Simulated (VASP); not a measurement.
A run of VASP 6.6.1 is set up as follows.

Contents of INCAR:

```
PREC     = Accurate       # precision mode
ENCUT    = 520            # plane-wave cutoff, eV
EDIFF    = 1E-6           # SCF threshold, eV
ISMEAR   = 0              # smearing method
SIGMA    = 0.15           # smearing width, eV
LREAL    = False          # projectors in reciprocal space
LASPH    = True           # aspherical terms in the spheres
NELM     = 60             # most SCF steps
ALGO     = Fast           # electronic algorithm
ISIF     = 2              # what is computed and relaxed
LWAVE    = False          # write WAVECAR
LCHARG   = False          # write CHGCAR
GGA      = PS             # functional
NBANDS   = 28             # bands
```

File KPOINTS:

```
regular mesh
0
Gamma
  10 10 10
```

The input POSCAR:

```
Ca3Y
1.0
    0.0000000000      4.1819033795      4.1819033795
    4.1819033795      0.0000000000      4.1819033795
    4.1819033795      4.1819033795      0.0000000000
Ca Y
3 1
Direct
    0.2559781391      0.2440218609      0.2440218609
    0.7559781391      0.7440218609      0.7440218609
    0.5059781391      0.4940218609      0.4940218609
    0.0000000000      0.0000000000      0.0000000000
```

Potentials or basis: VASP PAW PBE potentials, release 64 (Ca_sv, Y_sv).

Run with:

```sh
$ cat potpaw_PBE.64/Ca_sv/POTCAR potpaw_PBE.64/Y_sv/POTCAR > POTCAR
$ mpirun -np 1 vasp_std > vasp.out
```

(1) Estimate the pressure.

(2) Predict the largest force.

Results:

(1) 0.1 GPa.

(2) 0.145 eV/Å.

Caveat: the cell differs from its parent crystal (all Ca atoms moved -0.050 Å, as atom 1 along Cartesian [1 0 0]); the PAW data sets were made with another functional, which shifts forces and pressure a little.

The PBEsol single point behind this (4 atoms in its input) took 19 min on one MPI rank of Intel Xeon Platinum 8488C (Sapphire Rapids). The host was shared with other jobs, which can slow a run.
